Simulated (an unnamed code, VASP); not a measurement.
# Rb12I12O35 (V_O hop (2.8 A)) in two plane-wave programs, part 2 of 2

One calculation is typed for both programs; each brings its own data sets. How far apart do they land? The unnamed-code run is a path of several images between two structures; VASP solves one of them, and the two are compared there.

VASP 6.6.1 and the unnamed code.

So far. Step 5 (unnamed code: path of images, PBEsol): This is the run of step 2 again, met here at its other cell.

## 6. VASP: single point, PBEsol, pair 2

Level of this step: PBEsol; plane waves and PAW (Rb_sv, I, O) (VASP).

The same cell, functional and mesh now go to VASP, with its own data sets.

The input, INCAR:

```
SYSTEM = Rb12I12O35
PREC = Accurate
ENCUT = 520
EDIFF = 1E-06
NELM = 120
ISMEAR = 0
SIGMA = 0.01
LREAL = Auto
ALGO = Normal
GGA = PS
NELECT = 400
NBANDS = 248
LORBIT = 11
LWAVE = .FALSE.
LCHARG = .FALSE.
ISIF = 2
ISYM = 0
LASPH = .TRUE.
GGA_COMPAT = .FALSE.
EFERMI = MIDGAP
NCORE = 2
```

The input, POSCAR:

```
Rb12I12O35
1.0
   -3.1548709832      5.4643968840      7.8326606174
    6.3097419664      0.0000000498      7.8326606522
    6.3097419664     10.9287936684     -0.0000000695
Rb I O
12 12 35
Direct
    0.2525249556      0.2541994144      0.3704986598
    0.2524452600      0.5891589283      0.0304277753
    0.2457954180      0.9405192247      0.2088863882
    0.7669642982      0.0810234216      0.2826480917
    0.7701869746      0.4287670559      0.4557129383
    0.7681778041      0.7674434324      0.1223713800
    0.2448847198      0.2657974414      0.8760209935
    0.2462111988      0.5984570870      0.5433906470
    0.2494481983      0.9197585967      0.7021741127
    0.7645179622      0.0907469827      0.7904230501
    0.7690801320      0.4137874150      0.9413153194
    0.7640374609      0.7468156955      0.6171766296
    0.9938946640      0.0033348897      0.4998138079
    0.9965242991      0.3397598997      0.1670808918
    0.0077417000      0.6662310735      0.3310242974
    0.4993876821      0.1678185528      0.0798942247
    0.5163341260      0.5370754878      0.2139801935
    0.5019615570      0.8315572191      0.4142344460
    0.0016230190      0.0005601560      0.9990243673
    0.0030707982      0.3306599943      0.6650523511
    0.9909478703      0.6700025127      0.8353588395
    0.5066940290      0.1496602148      0.5999036049
    0.4995722520      0.4963856243      0.7452001717
    0.5031285086      0.8414976087      0.9136146592
    0.2964835211      0.2604153682      0.1079621772
    0.3240095298      0.5690458881      0.2909271968
    0.2987498040      0.9198654871      0.4431882057
    0.7980586779      0.0864428136      0.0287397358
    0.7922908171      0.4348784002      0.2026397948
    0.8046472141      0.7561251206      0.3573210687
    0.0181085262      0.2099110576      0.3053445711
    0.0266657930      0.5361059431      0.4699775339
    0.0265638854      0.8715983512      0.1376038737
    0.5183666760      0.0472138120      0.2217480558
    0.4970791210      0.7036622925      0.0838850465
    0.0059943889      0.2115562088      0.0868571865
    0.0311045551      0.5358803068      0.2470567586
    0.0123710436      0.8737901649      0.4169169812
    0.5174822749      0.0313733706      0.0029528847
    0.5395795419      0.3901173200      0.1484631573
    0.5252514664      0.7010240571      0.3299373745
    0.3053427563      0.2456832929      0.6244500709
    0.2963811115      0.5876097023      0.7744181293
    0.3027164844      0.9307085936      0.9429070813
    0.7903040585      0.0993042590      0.5258096305
    0.7998433361      0.4218360523      0.6903175935
    0.7866738199      0.7609484538      0.8698400098
    0.0192924765      0.2023435848      0.8048077865
    0.0148694356      0.5406250843      0.9733688638
    0.0094721744      0.8742632958      0.6392508129
    0.5290498348      0.0121455850      0.7392455175
    0.5204627941      0.3662091029      0.8834446879
    0.5236929525      0.7007951853      0.5520585355
    0.0248906119      0.2001925520      0.5818563330
    0.0055183998      0.5406561688      0.7542319396
    0.0234498720      0.8682011742      0.9172888476
    0.5234858990      0.0321362896      0.5086988969
    0.5198239482      0.3679969817      0.6604091758
    0.5204261599      0.7001041939      0.8455814209
```

The input, KPOINTS:

```
Points of the shifted mesh
1
Reciprocal
 0.2500000000  0.2500000000  0.2500000000 1
```

Potentials, in the order of the species: Rb_sv, I and O (PBE family, release 64).

Run with:

```
$ mpirun -np 8 vasp_std
```

The program printed:

```text
[banner, memory and clock lines left out]
running    8 mpi-ranks, on    1 nodes
[...]
[... a notice as in an earlier step ...]

 LDA part: xc-table for (Slater+PW92), standard interpolation
 POSCAR, INCAR and KPOINTS ok, starting setup
[...]
entering main loop
       N       E                     dE             d eps       ncg     rms          rms(c)
DAV:   1     0.284347274514E+04    0.28435E+04   -0.19752E+05   496   0.148E+03
DAV:   2    -0.738755147143E+02   -0.29173E+04   -0.28280E+04   624   0.320E+02
DAV:   3    -0.335010318148E+03   -0.26113E+03   -0.25817E+03   600   0.980E+01
DAV:   4    -0.345569261449E+03   -0.10559E+02   -0.10497E+02   640   0.173E+01
DAV:   5    -0.346259841566E+03   -0.69058E+00   -0.69014E+00   736   0.418E+00BRMIX: very serious problems
 the old and the new charge density differ
 old charge density:   402.00000 new  400.00000
    0.109E+02
DAV:   6    -0.281099053920E+03    0.65161E+02   -0.26000E+02   552   0.329E+01    0.457E+01
DAV:   7    -0.280364609711E+03    0.73444E+00   -0.33335E+01   576   0.110E+01    0.471E+01
DAV:   8    -0.280038352603E+03    0.32626E+00   -0.15941E+00   608   0.252E+00    0.365E+01
DAV:   9    -0.279897264041E+03    0.14109E+00   -0.98275E-01   576   0.241E+00    0.629E+00
[...]
DAV:  20    -0.279808985373E+03   -0.21435E-05   -0.13888E-06   336   0.276E-03    0.420E-02
DAV:  21    -0.279808987561E+03   -0.21884E-05   -0.26664E-06   424   0.326E-03    0.816E-03
DAV:  22    -0.279808987800E+03   -0.23938E-06   -0.31803E-07   304   0.123E-03
   1 F= -.27980899E+03 E0= -.27980899E+03  d E =0.000000E+00
```

OUTCAR, selected parts (step 6):

```text
  Total      -13.3953498    -19.1958036    -16.9597833      0.2689889      4.2585050      0.2889057
  in kB      -19.8674217    -28.4704117    -25.1540401      0.3989531      6.3160362      0.4284929
  external PRESSURE =     -24.4972911 kB  Pullay stress =       0.0000000 kB

 POSITION                                       TOTAL-FORCE (eV/Angst)
 -----------------------------------------------------------------------------------
      3.14500      5.42900      3.96900        -0.004226     -0.012631      0.003906
      3.11300      1.71200      6.59200         0.000969      0.009005     -0.001969
      6.47700      3.62600      9.29200        -0.007305      0.000714     -0.010863
     -0.12500      7.28000      6.64200         0.003268     -0.001586      0.005688
      3.15100      9.18900      9.39100        -0.006250     -0.009708      0.005007
      3.19100      5.53500     12.02800        -0.010055      0.004876     -0.010839
      6.43200     10.91200      4.00000         0.009889      0.009193      0.000469
      6.42800      7.28400      6.61600         0.000377     -0.008209      0.006406
      9.44700      9.03700      9.15800        -0.003598      0.001496     -0.003912
      3.14800     12.81600      6.69900        -0.002056      0.011186      0.011607
      6.12400     14.49000      9.26500         0.012944      0.010363     -0.004368
      6.19600     10.92000     11.83400        -0.010975      0.001217      0.002750
      0.03913     10.89340      7.81096        -0.005954      0.005448      0.057280
      0.05413      7.27140     10.46666         0.012908     -0.012874      0.065153
[...]
-----------------------------------------------------------------------------------
    total drift:                                0.001978     -0.007014     -0.027687

  FREE ENERGIE OF THE ION-ELECTRON SYSTEM (eV)
  ---------------------------------------------------
  free  energy   TOTEN  =      -279.8089878005 eV

  energy  without entropy=     -279.8089878005  energy(sigma->0) =     -279.80898780

[... 1 part as in an earlier step ...]

[... 1 further part left out ...]
[key lines of the parts left out:]
E-fermi :   2.4285
```

The run ends at a pressure of -2.45 GPa, with forces up to 0.17 eV/Å.

## 7. Side by side

Forces on 8 of the 59 atoms, those with the largest forces and the largest differences (eV/Å; atoms numbered as in POSCAR):

| atom | unnamed code x, y, z | VASP x, y, z |
| --- | --- | --- |
| I16 | -0.011, 0.010, 0.001 | -0.027, -0.015, 0.073 |
| I17 | 0.028, -0.022, -0.016 | 0.041, 0.034, 0.043 |
| I18 | -0.003, 0.005, -0.002 | 0.009, 0.001, 0.080 |
| I19 | -0.005, 0.002, 0.000 | -0.039, 0.011, 0.071 |
| I20 | 0.003, 0.001, 0.003 | 0.019, -0.008, 0.073 |
| I21 | -0.001, -0.002, 0.005 | 0.018, 0.008, 0.097 |
| I22 | -0.003, 0.025, -0.002 | 0.016, 0.038, 0.068 |
| O26 | 0.073, -0.133, 0.021 | 0.085, -0.150, -0.001 |

The forces differ by 23 meV/Å r.m.s., which is 83.9 % of the r.m.s. force of 0.028 eV/Å (both taken over all components). The cell carries a charge of +2 e against a uniform background, so its pressure also hangs on how the neutralising background is counted, and in a defect's cell a gap may be the spacing between its levels.

## 8. The unnamed code: path of images, PBEsol

A single point takes one fixed geometry, so differences don't come from the geometry; what else differs is listed under the comparison.

The unnamed-code run is a path of several images between two structures; VASP solves one of them, and the two are compared there.

This is the run of step 2 again, met here at its other cell.

## 9. VASP: single point, PBEsol, pair 3

The same cell, functional and mesh now go to VASP, with its own data sets.

INCAR is that of step 6.

The input, POSCAR:

```
Rb12I12O35
1.0
   -3.1548709832      5.4643968840      7.8326606174
    6.3097419664      0.0000000498      7.8326606522
    6.3097419664     10.9287936684     -0.0000000695
Rb I O
12 12 35
Direct
    0.2549461234      0.2522889288      0.3744121547
    0.2526977001      0.5908215463      0.0274650116
    0.2470021767      0.9440362760      0.2081915075
    0.7658158708      0.0796184382      0.2839543166
    0.7687664729      0.4266127826      0.4595342370
    0.7672005403      0.7718678006      0.1215789921
    0.2473431721      0.2637220007      0.8731447420
    0.2475292809      0.5947132647      0.5462086595
    0.2502058549      0.9202776455      0.7029848027
    0.7603063459      0.0892134248      0.7896923146
    0.7715114383      0.4133988373      0.9368971170
    0.7603576845      0.7492187665      0.6197485291
    0.9950832406      0.0007802384      0.4999515308
    0.9987016899      0.3396252375      0.1684627344
    0.0087598669      0.6654682477      0.3319792365
    0.4966590625      0.1704195018      0.0801605177
    0.5311444847      0.5304360436      0.2140781295
    0.5020700644      0.8322147349      0.4136311839
    0.0005584944      0.0004220242      0.9997396324
    0.0026552369      0.3295435090      0.6651686303
    0.9897750615      0.6687495812      0.8371347622
    0.5041872345      0.1536990556      0.5942943966
    0.4988447404      0.4966024537      0.7462044373
    0.4982679920      0.8374211877      0.9190644640
    0.2935797333      0.2647235320      0.1082245528
    0.3595097600      0.5226936625      0.3157252361
    0.2988427188      0.9186235375      0.4430502469
    0.7968039493      0.0850164609      0.0306481198
    0.7926342017      0.4346626862      0.2084156940
    0.8064715767      0.7572371804      0.3552193691
    0.0223202920      0.2088910553      0.3056177248
    0.0239169712      0.5363013542      0.4712604435
    0.0277666538      0.8715446177      0.1381005064
    0.5149672019      0.0502302744      0.2221667732
    0.4864881509      0.7096571231      0.0813114105
    0.0046373493      0.2136792716      0.0881762161
    0.0350322351      0.5353997313      0.2466484425
    0.0157196575      0.8713352448      0.4159746855
    0.5126533763      0.0344148816      0.0039948129
    0.5529845058      0.3902454332      0.1426756893
    0.5265721491      0.7049378664      0.3258914810
    0.3022323159      0.2485383922      0.6205152067
    0.2956504515      0.5879573507      0.7756069720
    0.2986003596      0.9326543192      0.9411220845
    0.7919221285      0.0974308479      0.5232620687
    0.7992752519      0.4211274312      0.6910591427
    0.7854530542      0.7591051266      0.8715484096
    0.0191449863      0.2010866991      0.8048815316
    0.0131383095      0.5404411523      0.9756984494
    0.0084490751      0.8722223023      0.6396708611
    0.5273801868      0.0179006901      0.7313877077
    0.5197502187      0.3666663373      0.8845329868
    0.5247265888      0.6991231964      0.5504437005
    0.0230835901      0.1993184925      0.5823023369
    0.0052328026      0.5385160257      0.7563877692
    0.0219744217      0.8677615663      0.9185755811
    0.5211018915      0.0354139907      0.5031197964
    0.5187767892      0.3682781175      0.6616647666
    0.5173506009      0.6988389546      0.8472107018
```

KPOINTS is that of step 6.

Run with:

```
$ mpirun -np 8 vasp_std
```

The program printed:

```text
[... set-up lines as in an earlier step ...]
 entering main loop
       N       E                     dE             d eps       ncg     rms          rms(c)
DAV:   1     0.284468358199E+04    0.28447E+04   -0.19752E+05   496   0.148E+03
DAV:   2    -0.726049569567E+02   -0.29173E+04   -0.28219E+04   616   0.320E+02
DAV:   3    -0.335556576443E+03   -0.26295E+03   -0.26037E+03   616   0.980E+01
DAV:   4    -0.345536443916E+03   -0.99799E+01   -0.99338E+01   648   0.170E+01
DAV:   5    -0.346183075966E+03   -0.64663E+00   -0.64628E+00   760   0.403E+00BRMIX: very serious problems
 the old and the new charge density differ
 old charge density:   402.00000 new  400.00000
    0.109E+02
DAV:   6    -0.280883057557E+03    0.65300E+02   -0.26065E+02   552   0.330E+01    0.458E+01
DAV:   7    -0.280154757342E+03    0.72830E+00   -0.33634E+01   576   0.111E+01    0.473E+01
DAV:   8    -0.279826629670E+03    0.32813E+00   -0.16194E+00   600   0.256E+00    0.364E+01
DAV:   9    -0.279674336997E+03    0.15229E+00   -0.96333E-01   568   0.239E+00    0.643E+00
[...]
DAV:  19    -0.279596864278E+03   -0.25495E-05   -0.32390E-06   448   0.428E-03    0.355E-02
DAV:  20    -0.279596866720E+03   -0.24421E-05   -0.16612E-06   376   0.332E-03    0.821E-03
DAV:  21    -0.279596866763E+03   -0.42332E-07   -0.44116E-07   312   0.166E-03
   1 F= -.27959687E+03 E0= -.27959687E+03  d E =0.000000E+00
```

Parts of OUTCAR (step 9):

```text
  Total      -12.9552214    -18.5945509    -16.7683365      0.2933935      3.8789206      0.5526714
  in kB      -19.2146416    -27.5786589    -24.8700943      0.4351490      5.7530525      0.8196990
  external PRESSURE =     -23.8877982 kB  Pullay stress =       0.0000000 kB

 POSITION                                       TOTAL-FORCE (eV/Angst)
 -----------------------------------------------------------------------------------
      3.15000      5.48500      3.97300         0.000033     -0.017826      0.008359
      3.10400      1.68100      6.60700         0.002432      0.018838     -0.012662
      6.49100      3.62500      9.32900         0.006981      0.008687     -0.016449
     -0.12200      7.28800      6.62200        -0.002321     -0.000617      0.016846
      3.16600      9.22300      9.36300        -0.014931     -0.016340      0.017481
      3.21700      5.52100     12.05500        -0.018383      0.028603     -0.007812
      6.39300     10.89400      4.00300         0.018636      0.008864     -0.002019
      6.41800      7.32200      6.59700        -0.001205     -0.014324      0.007036
      9.45300      9.05000      9.16800        -0.003162     -0.007457     -0.007809
      3.14700     12.78500      6.65400        -0.003623      0.010364      0.014892
      6.08600     14.45500      9.28100        -0.000601      0.022287     -0.003421
      6.23900     10.92800     11.82400        -0.019507     -0.002497      0.003155
      0.02013     10.90140      7.80026         0.032973     -0.005441      0.084581
      0.05513      7.29840     10.48266         0.018802      0.001047      0.051562
[...]
-----------------------------------------------------------------------------------
    total drift:                                0.016264      0.012616     -0.023328

  FREE ENERGIE OF THE ION-ELECTRON SYSTEM (eV)
  ---------------------------------------------------
  free  energy   TOTEN  =      -279.5968667625 eV

  energy  without entropy=     -279.5968667625  energy(sigma->0) =     -279.59686676

[... 1 part as in an earlier step ...]

[... 1 further part left out ...]
[key lines of the parts left out:]
E-fermi :   2.3820
```

The run ends at a pressure of -2.39 GPa, with forces up to 0.38 eV/Å.

## 10. Comparison

Forces on 8 of the 59 atoms, those with the largest forces and the largest differences (eV/Å; atoms numbered as in POSCAR):

| atom | unnamed code x, y, z | VASP x, y, z |
| --- | --- | --- |
| I13 | 0.010, -0.004, 0.005 | 0.033, -0.005, 0.085 |
| I16 | -0.023, 0.012, 0.005 | -0.028, 0.012, 0.083 |
| I19 | 0.000, 0.002, 0.003 | -0.022, 0.006, 0.081 |
| I21 | 0.005, -0.008, 0.004 | 0.017, -0.038, 0.078 |
| I22 | -0.002, 0.043, -0.013 | -0.013, 0.058, 0.083 |
| I24 | -0.007, 0.017, 0.014 | 0.002, 0.060, 0.076 |
| O26 | 0.178, -0.324, 0.015 | 0.189, -0.327, -0.011 |
| O51 | 0.004, 0.040, -0.033 | 0.005, 0.059, -0.063 |

The forces differ by 24 meV/Å r.m.s., which is 60.5 % of the r.m.s. force of 0.039 eV/Å (both taken over all components). The cell carries a charge of +2 e against a uniform background, so its pressure also hangs on how the neutralising background is counted, and in a defect's cell a gap may be the spacing between its levels.

## 11. Results

* r.m.s. force difference (single point, PBEsol, pair 1): 24 meV/Å
* r.m.s. force difference (single point, PBEsol, pair 2): 23 meV/Å
* r.m.s. force difference (single point, PBEsol, pair 3): 24 meV/Å

The r.m.s. force difference is 24 meV/Å (single point, PBEsol, pair 1), beyond the 12 meV/Å picked in this series as the mark of a large difference. The data sets hold unlike numbers of valence electrons (520 in the unnamed code and 400 in VASP), so part of the differences may come from the potentials. What causes the difference of the single point, PBEsol, pair 1 pair stays open here. What causes the difference of the single point, PBEsol, pair 2 pair stays open here. What causes the difference of the single point, PBEsol, pair 3 pair stays open here. 4 further pairs of this series are not shown here. How closely two codes agree says nothing of how well the functional describes the real material.

[Lines on the potential files, build, host, timing and source positions are cut from VASP's logs without a mark.]

[Logs are printed without paths, hosts, clocks, repeated set-up lines and the standing remarks that a program may print on its own settings, such as how far it seeks lower states.]

[Hosts, paths, dates, database ids (printed as entryN), source tags and the programs' standing remarks are cut or masked in the printed files.]

[VASP runs that did not converge can be left out without a line of their own.]
